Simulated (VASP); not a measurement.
# Gap of SrB6, level by level, part 2 of 2

How far up the ladder of functionals must one climb to get the gap of SrB6 right? LASPH is on for some levels and off for others; the table marks which. The start is a cell from a database of measured crystal structures.

VASP 6.6.1, plane waves and PAW; the level of theory is named at each step.

So far, least gap on mesh and path (eV): step 3 (bands, level PBEsol, k 3×3×3) 0.0376; step 4 (bands, level r2SCAN, k 3×3×3) 0.229; step 5 (bands, level TB-mBJ, k 3×3×3) 0.450; step 7 (bands, level LAK, k 3×3×3) 0.450.

The database entry behind the starting cell differs from later determinations by our own check (about 0.2 % short, old inner coordinate), so it need not match the best structure at ambient conditions.

## 8. Starting orbitals for the hybrid

This step: PBEsol; plane waves and PAW (Sr_sv, B) (VASP 6.6.1).

A hybrid converges badly from random orbitals, so a cheap semilocal run writes a WAVECAR on the same mesh first.

The input, INCAR:

```
SYSTEM = SrB6
PREC = Accurate
ENCUT = 420
EDIFF = 1E-05
NELM = 100
ISMEAR = 0
SIGMA = 0.02
LREAL = .FALSE.
ALGO = Normal
GGA = PS
NBANDS = 21
LORBIT = 11
LWAVE = .TRUE.
LCHARG = .FALSE.
KPAR = 2
NCORE = 4
```

The input, POSCAR:

```
SrB6
1.0
    4.1900000000      0.0000000000      0.0000000000
    0.0000000000      4.1900000000      0.0000000000
    0.0000000000      0.0000000000      4.1900000000
Sr B
1 6
Direct
    0.0000000000      0.0000000000      0.0000000000
    0.5000000000      0.5000000000      0.2070000000
    0.5000000000      0.5000000000      0.7930000000
    0.2070000000      0.5000000000      0.5000000000
    0.7930000000      0.5000000000      0.5000000000
    0.5000000000      0.2070000000      0.5000000000
    0.5000000000      0.7930000000      0.5000000000
```

The input, KPOINTS:

```
Automatic mesh
0
Gamma
3 3 3
0 0 0
```

PAW data sets: Sr_sv and B (PBE family, release 64).

Run with:

```console
$ mpirun -np 8 vasp_std
```

It took 1.2 s on 8 MPI ranks of Intel Xeon 6975P-C (Granite Rapids), shared host; peak memory 0.86 GiB; 4.7 s of CPU time.

The gap is read on the k-mesh alone, so it is an upper bound where the band edges lie off the mesh.

A gap read on the k-mesh alone can miss the band edges.

Numbers from this step:

| Quantity | Value |
| --- | --- |
| SCF cycles | 13 |
| bands | 21 |
| free energy (TOTEN) | -47.00 eV |
| Fermi energy | 4.261 eV |
| pressure | 0.2890 GPa |
| valence top at k | 0.3333, 0, 0 |
| conduction bottom at k | 0.3333, 0, 0 |
| least direct gap at k | 0.3333, 0, 0 |
| gap on the k-mesh | 0.6163 eV |
| least direct gap on the k-mesh | 0.6163 eV |

Force by atom:

| atom | x (eV/Å) | y (eV/Å) | z (eV/Å) | size |
| --- | --- | --- | --- | --- |
| Sr1 | 0.000 | 0.000 | 0.000 | 0.000 |
| B2 | 0.000 | 0.000 | -0.688 | 0.688 |
| B3 | 0.000 | 0.000 | 0.688 | 0.688 |
| B4 | -0.688 | 0.000 | 0.000 | 0.688 |
| B5 | 0.688 | 0.000 | 0.000 | 0.688 |
| B6 | 0.000 | -0.688 | 0.000 | 0.688 |
| B7 | 0.000 | 0.688 | 0.000 | 0.688 |

## 9. Bands with HSE06, k 3×3×3

This step: HSE06; plane waves and PAW (Sr_sv, B) (VASP 6.6.1).

HSE06 mixes in a quarter of exact exchange at short range, at far higher cost; in semiconductors this cures much of the gap error, while metals seldom gain.

The input, INCAR:

```
SYSTEM = SrB6
PREC = Accurate
ENCUT = 420
EDIFF = 1E-06
NELM = 100
ISMEAR = 0
SIGMA = 0.02
LREAL = .FALSE.
ALGO = Normal
LHFCALC = .TRUE.
AEXX = 0.25
GGA = PE
HFSCREEN = 0.2
LASPH = .TRUE.
NBANDS = 21
PRECFOCK = Fast
LORBIT = 11
LWAVE = .FALSE.
LCHARG = .FALSE.
KPAR = 2
```

POSCAR is that of step 8.

KPOINTS is that of step 8.

The input, KPOINTS_OPT:

```
Line mode
6
Line-mode
Reciprocal
  0.00000000   0.00000000   0.00000000 GAMMA
  0.00000000   0.50000000   0.00000000 X

  0.00000000   0.50000000   0.00000000 X
  0.50000000   0.50000000   0.00000000 M

  0.50000000   0.50000000   0.00000000 M
  0.00000000   0.00000000   0.00000000 GAMMA

  0.00000000   0.00000000   0.00000000 GAMMA
  0.50000000   0.50000000   0.50000000 R

  0.50000000   0.50000000   0.50000000 R
  0.00000000   0.50000000   0.00000000 X

  0.50000000   0.50000000   0.00000000 M
  0.50000000   0.50000000   0.50000000 R
```

The WAVECAR or CHGCAR of an earlier step is read.

Run with:

```console
$ mpirun -np 8 vasp_std
```

The job ended after 34 s (8 MPI ranks; peak memory 1.9 GiB; 4.4 min of CPU time).

The k-mesh is coarse for exact exchange; levels may shift by about 0.1 eV on a finer one.

Electronic bands along the path, in eV, zero at the valence-band top; v1 is the highest filled band, c1 the lowest empty one:

| point | v4 | v3 | v2 | v1 | c1 | c2 | c3 | c4 |
| --- | --- | --- | --- | --- | --- | --- | --- | --- |
| Γ | -5.67 | -0.37 | -0.37 | -0.37 | 3.91 | 3.91 | 3.91 | 5.16 |
| 0.40 of the way | -4.07 | -1.18 | -1.18 | -0.25 | 2.23 | 4.72 | 4.72 | 5.54 |
| X | -2.25 | -2.25 | -1.76 | 0.00 | 0.72 | 4.63 | 4.63 | 5.50 |
| 0.60 of the way | -2.68 | -2.64 | -1.96 | -1.54 | 2.85 | 4.42 | 6.86 | 7.21 |
| M | -2.82 | -2.82 | -1.44 | -1.44 | 4.39 | 4.39 | 6.24 | 6.39 |
| 0.60 of the way | -3.77 | -2.12 | -1.54 | -0.77 | 3.14 | 3.37 | 5.87 | 6.02 |
| Γ | -5.67 | -0.37 | -0.37 | -0.37 | 3.91 | 3.91 | 3.91 | 5.16 |
| 0.40 of the way | -3.65 | -2.24 | -2.24 | -1.63 | 4.16 | 4.16 | 4.88 | 6.49 |
| R | -4.03 | -1.08 | -1.08 | -1.08 | 5.97 | 6.47 | 7.99 | 7.99 |
| 0.40 of the way | -3.61 | -2.37 | -2.22 | -1.23 | 5.01 | 6.16 | 6.59 | 6.81 |
| X | -2.25 | -2.25 | -1.76 | 0.00 | 0.72 | 4.63 | 4.63 | 5.50 |
| jump to M | -2.82 | -2.82 | -1.44 | -1.44 | 4.39 | 4.39 | 6.24 | 6.39 |
| 0.40 of the way | -3.36 | -3.36 | -1.23 | -1.23 | 5.45 | 5.45 | 6.28 | 6.82 |
| R | -4.03 | -1.08 | -1.08 | -1.08 | 5.97 | 6.47 | 7.99 | 7.99 |

Of the projections kept (Sr, B), the largest for each band there; the rest of the weight can lie on other orbitals:

| point | v4 | v3 | v2 | v1 | c1 | c2 | c3 | c4 |
| --- | --- | --- | --- | --- | --- | --- | --- | --- |
| Γ | B 0.97 | B 0.94 | B 0.94 | B 0.94 | B 1.00 | B 1.00 | B 1.00 | Sr 0.76 |
| X | B 0.96 | B 0.96 | B 0.99 | B 1.00 | B 0.55 | B 0.62 | B 0.62 | B 0.59 |
| M | B 0.91 | B 0.91 | B 1.00 | B 1.00 | B 0.88 | B 0.88 | B 0.53 | Sr 0.86 |
| Γ | B 0.97 | B 0.94 | B 0.94 | B 0.94 | B 1.00 | B 1.00 | B 1.00 | Sr 0.76 |
| R | B 0.90 | B 1.00 | B 1.00 | B 1.00 | B 1.00 | Sr 1.00 | Sr 0.84 | Sr 0.84 |
| X | B 0.96 | B 0.96 | B 0.99 | B 1.00 | B 0.55 | B 0.62 | B 0.62 | B 0.59 |

The gap is 0.72 eV, direct at X. LDA gave none; this run took 7.7 times the core time, on fewer points of the path. The gap lies -0.43 eV from the measured 1.15 eV.

## 10. Bands with PBEsol + SOC

This step: PBEsol, spin-orbit coupling; plane waves and PAW (Sr_sv, B) (VASP 6.6.1).

Spin-orbit coupling needs spinors and the noncollinear program, where each band holds one electron.

The input, INCAR:

```
SYSTEM = SrB6
PREC = Accurate
ENCUT = 420
EDIFF = 1E-06
NELM = 100
ISMEAR = 0
SIGMA = 0.02
LREAL = .FALSE.
ALGO = Normal
GGA = PS
LNONCOLLINEAR = .TRUE.
MAGMOM = 0 0 0 0 0 0 0 0 0 0 0 0 0 0 0 0 0 0 0 0 0
NBANDS = 42
GGA_COMPAT = .FALSE.
LASPH = .TRUE.
LSORBIT = .TRUE.
LORBIT = 11
LWAVE = .FALSE.
LCHARG = .FALSE.
KPAR = 8
```

POSCAR is that of step 9.

The input, KPOINTS:

```
Automatic mesh
0
Gamma
4 4 4
0 0 0
```

KPOINTS_OPT, as its differences from that of step 9:

```diff
@@ -1,3 +1,3 @@
 Line mode
-6
+12
 Line-mode
```

Run with:

```console
$ mpirun -np 8 vasp_ncl
```

It took 25 s on 8 MPI ranks; peak memory 2.2 GiB.

LASPH is switched on together with spin-orbit coupling, so the change from the scalar run holds both.

Electronic bands along the path, in eV, zero at the valence-band top; v1 is the highest filled band, c1 the lowest empty one:

| point | v4 | v3 | v2 | v1 | c1 | c2 | c3 | c4 |
| --- | --- | --- | --- | --- | --- | --- | --- | --- |
| Γ | -0.36 | -0.36 | -0.35 | -0.35 | 3.07 | 3.07 | 3.07 | 3.07 |
| 0.45 of the way | -1.24 | -1.24 | -0.22 | -0.22 | 1.25 | 1.25 | 3.89 | 3.89 |
| X | -1.45 | -1.45 | 0.00 | 0.00 | 0.05 | 0.05 | 3.72 | 3.72 |
| 0.55 of the way | -1.62 | -1.62 | -1.28 | -1.28 | 1.81 | 1.81 | 3.57 | 3.57 |
| M | -1.17 | -1.17 | -1.17 | -1.17 | 3.51 | 3.51 | 3.56 | 3.56 |
| 0.55 of the way | -1.63 | -1.63 | -0.86 | -0.86 | 2.35 | 2.35 | 2.55 | 2.55 |
| Γ | -0.36 | -0.36 | -0.35 | -0.35 | 3.07 | 3.07 | 3.07 | 3.07 |
| 0.45 of the way | -2.35 | -2.35 | -1.83 | -1.83 | 3.54 | 3.54 | 3.54 | 3.54 |
| R | -0.85 | -0.85 | -0.85 | -0.85 | 5.08 | 5.08 | 5.49 | 5.49 |
| 0.45 of the way | -2.10 | -2.10 | -1.03 | -1.03 | 3.53 | 3.53 | 4.89 | 4.89 |
| X | -1.45 | -1.45 | 0.00 | 0.00 | 0.05 | 0.05 | 3.72 | 3.72 |
| jump to M | -1.17 | -1.17 | -1.17 | -1.17 | 3.51 | 3.51 | 3.56 | 3.56 |
| 0.45 of the way | -0.95 | -0.95 | -0.95 | -0.95 | 4.75 | 4.75 | 4.78 | 4.78 |
| R | -0.85 | -0.85 | -0.85 | -0.85 | 5.08 | 5.08 | 5.49 | 5.49 |

Of the projections kept (Sr, B), the largest for each band there; the rest of the weight can lie on other orbitals:

| point | v4 | v3 | v2 | v1 | c1 | c2 | c3 | c4 |
| --- | --- | --- | --- | --- | --- | --- | --- | --- |
| Γ | B 0.93 | B 0.93 | B 0.93 | B 0.93 | B 1.00 | B 1.00 | B 1.00 | B 1.00 |
| X | B 0.99 | B 0.99 | B 1.00 | B 1.00 | B 0.55 | B 0.55 | B 0.62 | B 0.62 |
| M | B 1.00 | B 1.00 | B 1.00 | B 1.00 | B 0.87 | B 0.87 | B 0.89 | B 0.89 |
| Γ | B 0.93 | B 0.93 | B 0.93 | B 0.93 | B 1.00 | B 1.00 | B 1.00 | B 1.00 |
| R | B 1.00 | B 1.00 | B 1.00 | B 1.00 | B 1.00 | B 1.00 | Sr 1.00 | Sr 1.00 |
| X | B 0.99 | B 0.99 | B 1.00 | B 1.00 | B 0.55 | B 0.55 | B 0.62 | B 0.62 |

The gap is 0.05 eV, direct at X. Against PBEsol that is +0.02 eV, on another mesh; this run took 5.4 times the core time. The gap lies -1.10 eV from the measured 1.15 eV.

## 11. The ladder as a table

This step: ladder of functionals on one cell; plane waves and PAW (VASP 6.6.1).

No new run; the numbers come from the runs before.

A gap of 0 means none; cost is the wall time of each run, as given at its step, times its ranks, without the set-up around it; LASPH differs between rows, which moves results and costs too. Results by level, by row:

| level | gap (eV) | least direct gap (eV) | pressure (GPa) | cost (core minutes) | LASPH |
| --- | --- | --- | --- | --- | --- |
| LDA | 0 | - | -3.51 | 0.587 | off |
| PBEsol | 0.038 | 0.038 | 0.28 | 0.613 | off |
| r2SCAN | 0.229 | 0.229 | 1.8 | 1.79 | on |
| TB-mBJ | 0.45 | 0.45 | - | 1.81 | on |
| AM05 | 0.089 | 0.089 | 0.61 | 0.64 | off |
| LAK | 0.45 | 0.45 | 3.15 | 2.05 | on |
| HSE06 | 0.722 | 0.722 | - | 4.53 | on |
| PBEsol + SOC | 0.053 | 0.053 | 0.02 | 3.33 | on |

## 12. What came out

```json
{"gap, LDA": "none", "gap, PBEsol": "0.0376 eV", "gap, r2SCAN": "0.229 eV", "gap, TB-mBJ": "0.450 eV", "gap, AM05": "0.0891 eV", "gap, LAK": "0.450 eV", "gap, HSE06": "0.722 eV", "gap, PBEsol + SOC": "0.0532 eV"}
```

**Reading.** For SrB6, without spin-orbit coupling, the functional decides between no gap (LDA) and 0.722 eV (HSE06), while across these levels the cost spans a factor of 7.7. No level that was run brings the gap within 0.15 eV of experiment (a bound picked here). The measured gap holds spin-orbit coupling, which only the runs so named include; it raises a p-like valence top, so a match without it is partly luck. In most such crystals zero-point and thermal motion narrow the gap, so the static value to match lies above the measured one, and levels a little over it fare better than the table shows. HSE06 moves the gap by +0.68 eV from PBEsol, at about 7.4 times the core time, though on fewer points of the path. Spin-orbit coupling changes the PBEsol gap by +0.02 eV (the two runs use different meshes). TB-mBJ lands -0.27 eV from HSE06 at 40 % of its cost. LDA gives no gap, while the others do. A closed gap counts as 0 beside experiment, though overlapping or inverted bands miss by more. All levels use one geometry, and one mesh but for spin-orbit runs, kept coarse to afford the hybrids, so no gap here is fully converged. Costs come from a shared host, and the hybrids use PRECFOCK = Fast. These are single-particle gaps of a static lattice, without excitons or temperature. LASPH is on for some levels and off for others, so differences between them are not the functional's alone. The spin-orbit shifts include the switch to LASPH.

Calculation against experiment:

| quantity | measured | LDA | PBEsol | r2SCAN | TB-mBJ | LAK | HSE06 | PBEsol + spin-orbit |
| --- | --- | --- | --- | --- | --- | --- | --- | --- |
| band gap (least gap) (eV) | 1.15 | 0.00 (-1.15 eV) | 0.04 (-1.11 eV) | 0.23 (-0.92 eV) | 0.45 (-0.70 eV) | 0.45 (-0.70 eV) | 0.72 (-0.43 eV) | 0.05 (-1.10 eV) |

Measured values from arxiv:cond-mat/0107429 (2001).

**Verdict.** For the band gap, of the levels listed nearest comes HSE06 (-0.43 eV, a clear miss) and farthest LDA (-1.15 eV, a clear miss). Local and semilocal functionals usually give gaps below the measured ones. Zero-point and thermal motion shift the measured gap. No cell relaxation is part of this session.

[Lines on the potential files, build, host, timing and source positions are cut from VASP's logs without a mark.]

[Logs are printed without paths, hosts, clocks, repeated set-up lines and the standing remarks that a program may print on its own settings, such as how far it seeks lower states.]

[Hosts, paths, dates, database ids (printed as entryN), source tags and the programs' standing remarks are cut or masked in the printed files.]

[A measured line is paired with the nearest computed mode of its activity, which favours agreement.]

[In band tables of VASP the shares of atoms and orbitals are scaled to a sum of 1 inside the atoms' spheres.]
